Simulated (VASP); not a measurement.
## CeSb: magnetic orders

Wanted: the lowest of several collinear orders of CeSb. The start is a cell from a database of measured crystal structures.

Method: PBE, DFT+U (Ce f 6 eV), spin-polarised, from parallel moments; plane waves and PAW (Ce, Sb), in the first sound run; inputs show where later runs differ, in VASP 6.6.1.

The database entry behind the starting cell differs from later determinations by our own check (about 0.3 % short), so it need not match the best structure at ambient conditions.

### Step 1. The starting structure

The structure is cubic, space group Fm-3m (No. 225). The conventional cell has a = 6.399 Å, b = 6.399 Å, c = 6.399 Å, α = 90.00°, β = 90.00°, γ = 90.00°. Ce has 6 Sb at 3.20 Å nearest. Nearest to Sb lie 6 Ce at 3.20 Å. Farther neighbours are not listed.

Structure file:

```cif
data_structure
_symmetry_space_group_name_H-M 'P 1'
_symmetry_Int_Tables_number 1
_cell_length_a 4.5248
_cell_length_b 4.5248
_cell_length_c 4.5248
_cell_angle_alpha 60.000
_cell_angle_beta 60.000
_cell_angle_gamma 60.000
_cell_volume 65.51
loop_
_atom_site_label
_atom_site_type_symbol
_atom_site_fract_x
_atom_site_fract_y
_atom_site_fract_z
_atom_site_occupancy
Ce1 Ce 0.00000 0.00000 0.00000 1
Sb2 Sb 0.50000 0.50000 0.50000 1
```

### Step 2. Magnetic order, 2 atoms, start order ferro

Each run starts from other signs of the moments at the same geometry and cutoff; gentle mixing helps it keep them. Any wave vector in a name is a fraction of the reciprocal vectors of the first cell as typed.

Input file INCAR:

```
SYSTEM = CeSb
PREC = Accurate
ENCUT = 350
EDIFF = 1E-06
NELM = 150
ISMEAR = -1
SIGMA = 0.1
LREAL = .FALSE.
ALGO = Normal
GGA = PE
NBANDS = 16
ISPIN = 2
MAGMOM = 1 0
LDAU = .TRUE.
LDAUTYPE = 2
LDAUL = 3 -1
LDAUU = 6 0
LDAUJ = 0 0
LDAUPRINT = 1
LASPH = .TRUE.
LMAXMIX = 6
AMIX = 0.2
BMIX = 1E-04
AMIX_MAG = 0.8
BMIX_MAG = 1E-04
LORBIT = 11
LWAVE = .FALSE.
LCHARG = .TRUE.
KPAR = 4
```

Input file POSCAR:

```
CeSb
1.0
    0.0000000000      3.1995000000      3.1995000000
    3.1995000000      0.0000000000      3.1995000000
    3.1995000000      3.1995000000      0.0000000000
Ce Sb
1 1
Direct
    0.0000000000      0.0000000000      0.0000000000
    0.5000000000      0.5000000000      0.5000000000
```

Input file KPOINTS:

```
Automatic mesh
0
Gamma
12 12 12
0 0 0
```

Potentials, in the order of the species: Ce and Sb (PBE family, release 64).

On the command line:

```bash
$ mpirun -np 4 vasp_std
```

Log:

```text
[banner, memory and clock lines left out]
running    4 mpi-ranks, on    1 nodes
 distrk:  each k-point on    1 cores,    4 groups
 distr:  one band on    1 cores,    1 groups

 POSCAR found type information on POSCAR CeSb
 POSCAR found :  2 types and       2 ions
 LDA part: xc-table for (Slater+PW92), standard interpolation
 POSCAR, INCAR and KPOINTS ok, starting setup
 FFT: planning ... GRIDC
 FFT: planning ... GRID_SOFT
 FFT: planning ... GRID
 WAVECAR not read
 entering main loop
       N       E                     dE             d eps       ncg     rms          rms(c)
DAV:   1     0.125248972637E+03    0.12525E+03   -0.49756E+03  4608   0.787E+02
DAV:   2     0.389810594847E+00   -0.12486E+03   -0.11627E+03  6056   0.171E+02
DAV:   3    -0.107860487710E+02   -0.11176E+02   -0.10985E+02  6088   0.701E+01
DAV:   4    -0.112578366488E+02   -0.47179E+00   -0.47022E+00  7616   0.142E+01
DAV:   5    -0.112818889553E+02   -0.24052E-01   -0.24044E-01  6224   0.276E+00    0.853E+00
DAV:   6    -0.980702833670E+01    0.14749E+01   -0.49911E+00  7896   0.113E+01    0.329E+00
DAV:   7    -0.984680201615E+01   -0.39774E-01   -0.43694E-01  7800   0.307E+00    0.282E+00
DAV:   8    -0.989486856982E+01   -0.48067E-01   -0.48718E-01  6944   0.392E+00    0.208E+00
DAV:   9    -0.101082526400E+02   -0.21338E+00   -0.10102E+00  7352   0.335E+00    0.336E+00
DAV:  10    -0.101294716907E+02   -0.21219E-01   -0.39399E-02  7608   0.153E+00    0.300E+00
DAV:  11    -0.100769955441E+02    0.52476E-01   -0.79009E-02  7920   0.212E+00    0.169E+00
DAV:  12    -0.100854643151E+02   -0.84688E-02   -0.21170E-01  8168   0.332E+00    0.633E-01
DAV:  13    -0.100847172519E+02    0.74706E-03   -0.10669E-02  6824   0.686E-01    0.349E-01
DAV:  14    -0.100844418484E+02    0.27540E-03   -0.79590E-04  7496   0.214E-01    0.251E-01
DAV:  15    -0.100845980630E+02   -0.15621E-03   -0.21652E-03  7192   0.212E-01    0.102E-01
DAV:  16    -0.100851552676E+02   -0.55720E-03   -0.90252E-04  7824   0.213E-01    0.469E-02
DAV:  17    -0.100852624890E+02   -0.10722E-03   -0.54908E-05  7784   0.574E-02    0.333E-02
DAV:  18    -0.100852763121E+02   -0.13823E-04   -0.30009E-05  7864   0.456E-02    0.159E-02
DAV:  19    -0.100852732500E+02    0.30621E-05   -0.77357E-05  8240   0.683E-02    0.182E-02
DAV:  20    -0.100852781560E+02   -0.49060E-05   -0.11576E-05  7856   0.297E-02    0.736E-03
DAV:  21    -0.100852779109E+02    0.24514E-06   -0.23105E-06  6120   0.123E-02
   1 F= -.10085278E+02 E0= -.10006128E+02  d E =-.158300E+00  mag=     0.8230
```

Wall time 83 s (4 MPI ranks of Intel Xeon Platinum 8488C (Sapphire Rapids), shared host); peak memory 0.92 GiB.

The logs omit lines about the potential files and the build; timing stands in the text.

OUTCAR, selected parts (step 2):

```text
ion  position               nearest neighbor table
   1  0.000  0.000  0.000-   2 3.20   2 3.20   2 3.20   2 3.20   2 3.20   2 3.20
   2  0.500  0.500  0.500-   1 3.20   1 3.20   1 3.20   1 3.20   1 3.20   1 3.20

  LATTYP: Found a face centered cubic cell.
 ALAT       =     6.3990000000

 Subroutine GETGRP returns: Found 48 space group operations
 (whereof 48 operations were pure point group operations)

The static configuration has the point symmetry O_h .

 Found     72 irreducible k-points:

   k-points           NKPTS =     72   k-points in BZ     NKDIM =     72   number of bands    NBANDS=     16

   dimension x,y,z NGX =    28 NGY =   28 NGZ =   28
   dimension x,y,z NGXF=    56 NGYF=   56 NGZF=   56

   ENCUT  =  350.0 eV  25.72 Ry    5.07 a.u.   6.90  6.90  6.90*2*pi/ulx,y,z

   NELECT =      17.0000    total number of electrons

 k-points in reciprocal lattice and weights: Automatic mesh
   0.00000000  0.00000000  0.00000000       0.001
   0.08333333  0.00000000  0.00000000       0.005
   0.16666667  0.00000000  0.00000000       0.005
   0.25000000  0.00000000  0.00000000       0.005
   0.33333333  0.00000000  0.00000000       0.005
   0.41666667  0.00000000  0.00000000       0.005
   0.50000000  0.00000000  0.00000000       0.002
   0.08333333  0.08333333  0.00000000       0.003
   0.16666667  0.08333333  0.00000000       0.014
[...]
-0.33333333  0.50000000  0.16666667       0.007
  -0.25000000  0.50000000  0.25000000       0.003

atom =   1  type =  1  l = 3

 onsite density matrix

spin component  1

  0.1671 -0.0000  0.1258  0.0000 -0.0000 -0.0000 -0.0000
 -0.0000  0.0027  0.0000  0.0000 -0.0000 -0.0000 -0.0000
  0.1258  0.0000  0.1022 -0.0000  0.0000  0.0000 -0.0000
  0.0000  0.0000 -0.0000  0.2646 -0.0000  0.0000 -0.0000
 -0.0000 -0.0000  0.0000 -0.0000  0.1022 -0.0000 -0.1258
 -0.0000 -0.0000  0.0000  0.0000 -0.0000  0.0047 -0.0000
 -0.0000 -0.0000 -0.0000 -0.0000 -0.1258 -0.0000  0.1671

spin component  2

  0.0076 -0.0000  0.0026  0.0000 -0.0000 -0.0000 -0.0000
 -0.0000  0.0009  0.0000 -0.0000 -0.0000 -0.0000  0.0000
  0.0026  0.0000  0.0062 -0.0000  0.0000  0.0000 -0.0000
  0.0000 -0.0000 -0.0000  0.0096 -0.0000  0.0000 -0.0000
 -0.0000 -0.0000  0.0000 -0.0000  0.0062 -0.0000 -0.0026
 -0.0000 -0.0000  0.0000  0.0000 -0.0000  0.0042 -0.0000
 -0.0000  0.0000 -0.0000 -0.0000 -0.0026 -0.0000  0.0076

 occupancies and eigenvectors

  o =  0.0009  v =  0.0000  0.0000  0.0000  0.0000  0.0000  0.0000  0.0000 -0.0000  1.0000 -0.0000 -0.0000 -0.0000  0.0000 -0.0000      0.0000  0.0000  0.0000  0.0000  0.0000  0.0000  0.0000  0.0000  0.0000  0.0000  0.0000  0.0000  0.0000  0.0000
  o =  0.0027  v =  0.0000 -1.0000  0.0000  0.0000 -0.0000 -0.0000 -0.0000  0.0000  0.0000  0.0000  0.0000  0.0000  0.0000  0.0000      0.0000  0.0000  0.0000  0.0000  0.0000  0.0000  0.0000  0.0000  0.0000  0.0000  0.0000  0.0000  0.0000  0.0000
  o =  0.0042  v =  0.0000  0.0000  0.0000  0.0000  0.0000  0.0000  0.0000 -0.0006  0.0000  0.0008  0.0000 -0.0012 -1.0000 -0.0009      0.0000  0.0000  0.0000  0.0000  0.0000  0.0000  0.0000  0.0000  0.0000  0.0000  0.0000  0.0000  0.0000  0.0000
  o =  0.0042  v =  0.0000  0.0000  0.0000  0.0000  0.0000  0.0000  0.0000  0.0037  0.0000 -0.0047 -0.0000  0.7906 -0.0015  0.6124      0.0000  0.0000  0.0000  0.0000  0.0000  0.0000  0.0000  0.0000  0.0000  0.0000  0.0000  0.0000  0.0000  0.0000
  o =  0.0042  v =  0.0000  0.0000  0.0000  0.0000  0.0000  0.0000  0.0000  0.6124  0.0000 -0.7906 -0.0000 -0.0047 -0.0010 -0.0037      0.0000  0.0000  0.0000  0.0000  0.0000  0.0000  0.0000  0.0000  0.0000  0.0000  0.0000  0.0000  0.0000  0.0000
  o =  0.0047  v =  0.0000 -0.0000  0.0000 -0.0000 -0.0202  0.9997 -0.0157  0.0000  0.0000  0.0000  0.0000  0.0000  0.0000  0.0000      0.0000  0.0000  0.0000  0.0000  0.0000  0.0000  0.0000  0.0000  0.0000  0.0000  0.0000  0.0000  0.0000  0.0000
  o =  0.0047  v =  0.0000 -0.0000  0.0000 -0.0000  0.7903  0.0256  0.6122  0.0000  0.0000  0.0000  0.0000  0.0000  0.0000  0.0000      0.0000  0.0000  0.0000  0.0000  0.0000  0.0000  0.0000  0.0000  0.0000  0.0000  0.0000  0.0000  0.0000  0.0000
  o =  0.0047  v =  0.6124  0.0000 -0.7906 -0.0000  0.0000  0.0000  0.0000  0.0000  0.0000  0.0000  0.0000  0.0000  0.0000  0.0000      0.0000  0.0000  0.0000  0.0000  0.0000  0.0000  0.0000  0.0000  0.0000  0.0000  0.0000  0.0000  0.0000  0.0000
  o =  0.0096  v =  0.0000  0.0000  0.0000  0.0000  0.0000  0.0000  0.0000  0.0053  0.0000  0.0041 -0.0107 -0.6123 -0.0000  0.7905      0.0000  0.0000  0.0000  0.0000  0.0000  0.0000  0.0000  0.0000  0.0000  0.0000  0.0000  0.0000  0.0000  0.0000
  o =  0.0096  v =  0.0000  0.0000  0.0000  0.0000  0.0000  0.0000  0.0000 -0.7906  0.0000 -0.6124  0.0010 -0.0041  0.0000  0.0053      0.0000  0.0000  0.0000  0.0000  0.0000  0.0000  0.0000  0.0000  0.0000  0.0000  0.0000  0.0000  0.0000  0.0000
  o =  0.0096  v =  0.0000  0.0000  0.0000  0.0000  0.0000  0.0000  0.0000  0.0008  0.0000  0.0007  0.9999 -0.0065  0.0000  0.0084      0.0000  0.0000  0.0000  0.0000  0.0000  0.0000  0.0000  0.0000  0.0000  0.0000  0.0000  0.0000  0.0000  0.0000
  o =  0.2646  v =  0.0000  0.0000 -0.0000 -0.9024 -0.2638 -0.0000  0.3406  0.0000  0.0000  0.0000  0.0000  0.0000  0.0000  0.0000      0.0000  0.0000  0.0000  0.0000  0.0000  0.0000  0.0000  0.0000  0.0000  0.0000  0.0000  0.0000  0.0000  0.0000
  o =  0.2646  v = -0.7906  0.0000 -0.6124 -0.0000  0.0000  0.0000  0.0000  0.0000  0.0000  0.0000  0.0000  0.0000  0.0000  0.0000      0.0000  0.0000  0.0000  0.0000  0.0000  0.0000  0.0000  0.0000  0.0000  0.0000  0.0000  0.0000  0.0000  0.0000
  o =  0.2646  v =  0.0000 -0.0000 -0.0000  0.4308 -0.5526 -0.0000  0.7134  0.0000  0.0000  0.0000  0.0000  0.0000  0.0000  0.0000      0.0000  0.0000  0.0000  0.0000  0.0000  0.0000  0.0000  0.0000  0.0000  0.0000  0.0000  0.0000  0.0000  0.0000

 average (electrostatic) potential at core
       1 -78.7667       2 -85.1362

 E-fermi :   6.8126

 spin component 1
 k-point     1 :       0.0000    0.0000    0.0000
  band No.  band energies     occupation
    ...
      4     -11.5591      1.00000
      5      -2.8067      1.00000
      6       6.0799      0.99934
      7       6.0799      0.99934
      8       6.0799      0.99934
      9       7.2919      0.00822
     10       7.2919      0.00822
     11       7.2919      0.00822
     12       7.9183      0.00002
     13       7.9183      0.00002
    ...

 k-point     2 :       0.0833    0.0000    0.0000
  band No.  band energies     occupation
    ...
      4     -11.5598      1.00000
      5      -2.7314      1.00000
      6       5.8269      0.99995
      7       5.9376      0.99984
      8       5.9376      0.99984
      9       7.1137      0.04696
     10       7.2749      0.00973
     11       7.2749      0.00973
     12       7.5990      0.00038
     13       7.5990      0.00038
    ...

 k-point     3 :       0.1667    0.0000    0.0000
  band No.  band energies     occupation
    ...
      4     -11.5619      1.00000
      5      -2.5177      1.00000
      6       5.1394      1.00000
      7       5.5703      1.00000
      8       5.5703      1.00000
      9       6.9309      0.23468
     10       7.1171      0.04546
     11       7.1171      0.04546
     12       7.6928      0.00015
     13       7.6928      0.00015
    ...

 k-point     4 :       0.2500    0.0000    0.0000
  band No.  band energies     occupation
    ...
      4     -11.5647      1.00000
      5      -2.2026      1.00000
      6       4.3116      1.00000
      7       5.1480      1.00000
      8       5.1480      1.00000
      9       6.8614      0.38040
     10       7.0191      0.11261
     11       7.0191      0.11261
     12       7.9907      0.00001
     13       7.9907      0.00001
    ...

 k-point     5 :       0.3333    0.0000    0.0000
  band No.  band energies     occupation
    ...
      4     -11.5675      1.00000
      5      -1.8492      1.00000
      6       3.5642      1.00000
      7       4.7988      1.00000
      8       4.7988      1.00000
      9       6.8484      0.41146
     10       6.9758      0.16369
     11       6.9758      0.16368
     12       8.2938      0.00000
     13       8.3024      0.00000
    ...

 k-point     6 :       0.4167    0.0000    0.0000
  band No.  band energies     occupation
    ...
      4     -11.5695      1.00000
      5      -1.5530      1.00000
      6       3.0307      1.00000
      7       4.5762      1.00000
      8       4.5762      1.00000
      9       6.8555      0.39454
     10       6.9570      0.19093
     11       6.9570      0.19092
     12       8.3830      0.00000
     13       8.4720      0.00000
    ...

  Total       -0.2824894     -0.2824894     -0.2824894      0.0000000      0.0000000     -0.0000000
  in kB       -6.9093366     -6.9093366     -6.9093366      0.0000000      0.0000000     -0.0000000
  external PRESSURE =      -6.9093366 kB  Pullay stress =       0.0000000 kB

  energy-cutoff  :      350.00
  volume of cell :       65.51
      direct lattice vectors                 reciprocal lattice vectors
     0.000000000  3.199500000  3.199500000    -0.156274418  0.156274418  0.156274418
     3.199500000  0.000000000  3.199500000     0.156274418 -0.156274418  0.156274418
     3.199500000  3.199500000  0.000000000     0.156274418  0.156274418 -0.156274418

 POSITION                                       TOTAL-FORCE (eV/Angst)
 -----------------------------------------------------------------------------------
      0.00000      0.00000      0.00000        -0.000000      0.000000     -0.000000
      3.19950      3.19950      3.19950         0.000000     -0.000000      0.000000
 -----------------------------------------------------------------------------------
    total drift:                               -0.000000      0.000000      0.000000

  FREE ENERGIE OF THE ION-ELECTRON SYSTEM (eV)
  ---------------------------------------------------
  free  energy   TOTEN  =       -10.0852779109 eV

  energy  without entropy=       -9.9269775089  energy(sigma->0) =      -10.00612771

 total charge
# of ion       s       p       d       f       tot
--------------------------------------------------
    1        1.993   5.722   0.873   0.851   9.438
    2        1.123   1.406   0.016   0.000   2.546
--------------------------------------------------
tot          3.116   7.128   0.890   0.851  11.984

 magnetization (x)
# of ion       s       p       d       f       tot
--------------------------------------------------
    1       -0.003  -0.006   0.036   0.767   0.794
    2       -0.003  -0.026   0.002   0.000  -0.027
--------------------------------------------------
tot         -0.006  -0.032   0.038   0.767   0.767

[... 6 further parts left out ...]
```

The cell holds one magnetic atom, so no antiferromagnetic order fits into it. DFT+U on an f shell has many metastable occupations, and no search among them was made.

Numbers from this step:

| Item | Value |
| --- | --- |
| electronic cycles | 21 |
| electrons | 17 |
| free energy (TOTEN) | -10.09 eV |
| energy at zero smearing | -10.01 eV |
| Fermi energy | 6.813 eV |
| moment of the cell, from the last line of the log | 0.823 μB |
| metallic | yes |

Spin moment in the PAW sphere by atom:

```csv
atom,spin moment in the PAW sphere (μB)
Ce1,0.794
Sb2,-0.027
```

Spin density in the ac plane of the conventional cell at fractional y = 0.000, with atoms of Ce and Sb within 0.2 Å of it.

Ten even steps from '_' (0.00 e/Å³) to '@' (0.83 e/Å³), each cell a mean:
```
%%==..__________________________::**
==..______________________________::
____________________________________
____________________________________
____________________________________
____________________________________
________________..::________________
______________..==**::______________
______________==%%@@**::____________
______________::**%%==..____________
________________::==..______________
____________________________________
____________________________________
____________________________________
____________________________________
::________________________________..
**::____________________________..==
@@**::__________________________==%%
```
Columns run along a (6.4 Å), rows up along c (6.4 Å), edges of the conventional cell, whose origin can differ from the input's. Atoms in or near the plane, at fractional coordinates: Ce at (0.00, 0.00), Ce at (0.50, 0.50), Sb at (0.50, 0.00), Sb at (0.00, 0.50).

Valence density in the ac plane of the conventional cell at fractional y = 0.000, with atoms of Ce and Sb within 0.2 Å of it. It is the smooth field of the valence electrons, not physical close to the nuclei.

Ten even steps from '_' (-0.3 e/Å³) to '@' (2.2 e/Å³), each cell a mean:
```
**@@**--::::::::..__..::::::::==@@%%
@@##==::..::::::::::::::::....--**@@
++--::......::::::::::::........--==
::::..........::::::::............::
::..............::::..............::
::::::........::----::..........::::
::::::::....::==**##++--......::::::
..::::::..::--##@@@@@@++::..::::::..
__..::::::::++@@**::@@##--::::::::__
__..::::::::==@@%%**@@**--::::::::..
::::::::....--**@@@@##==::..::::::::
::::::........--==++--::......::::::
::::............::::::..........::::
::..............::::..............::
--::..........::::::::::........::--
##++--......::::::::::::::....::==**
@@@@++::..::::::....::::::..::--##@@
::@@##--::::::::____..::::::::++@@**
```
Columns run along a (6.4 Å), rows up along c (6.4 Å), edges of the conventional cell, whose origin can differ from the input's. Atoms in or near the plane, at fractional coordinates: Ce at (0.00, 0.00), Ce at (0.50, 0.50), Sb at (0.50, 0.00), Sb at (0.00, 0.50).

The largest moment at the end is 0.79 μB, and the moments of the cell sum to 0.82 μB.

(Part 1 of 3 ends here.)

[Lines on the potential files, build, host, timing and source positions are cut from VASP's logs without a mark.]

[Logs are printed without paths, hosts, clocks, repeated set-up lines and the standing remarks that a program may print on its own settings, such as how far it seeks lower states.]

[Hosts, paths, dates, database ids (printed as entryN), source tags and the programs' standing remarks are cut or masked in the printed files.]

[Runs that stopped without an error message from VASP are left out.]

[In band tables of VASP the shares of atoms and orbitals are scaled to a sum of 1 inside the atoms' spheres.]
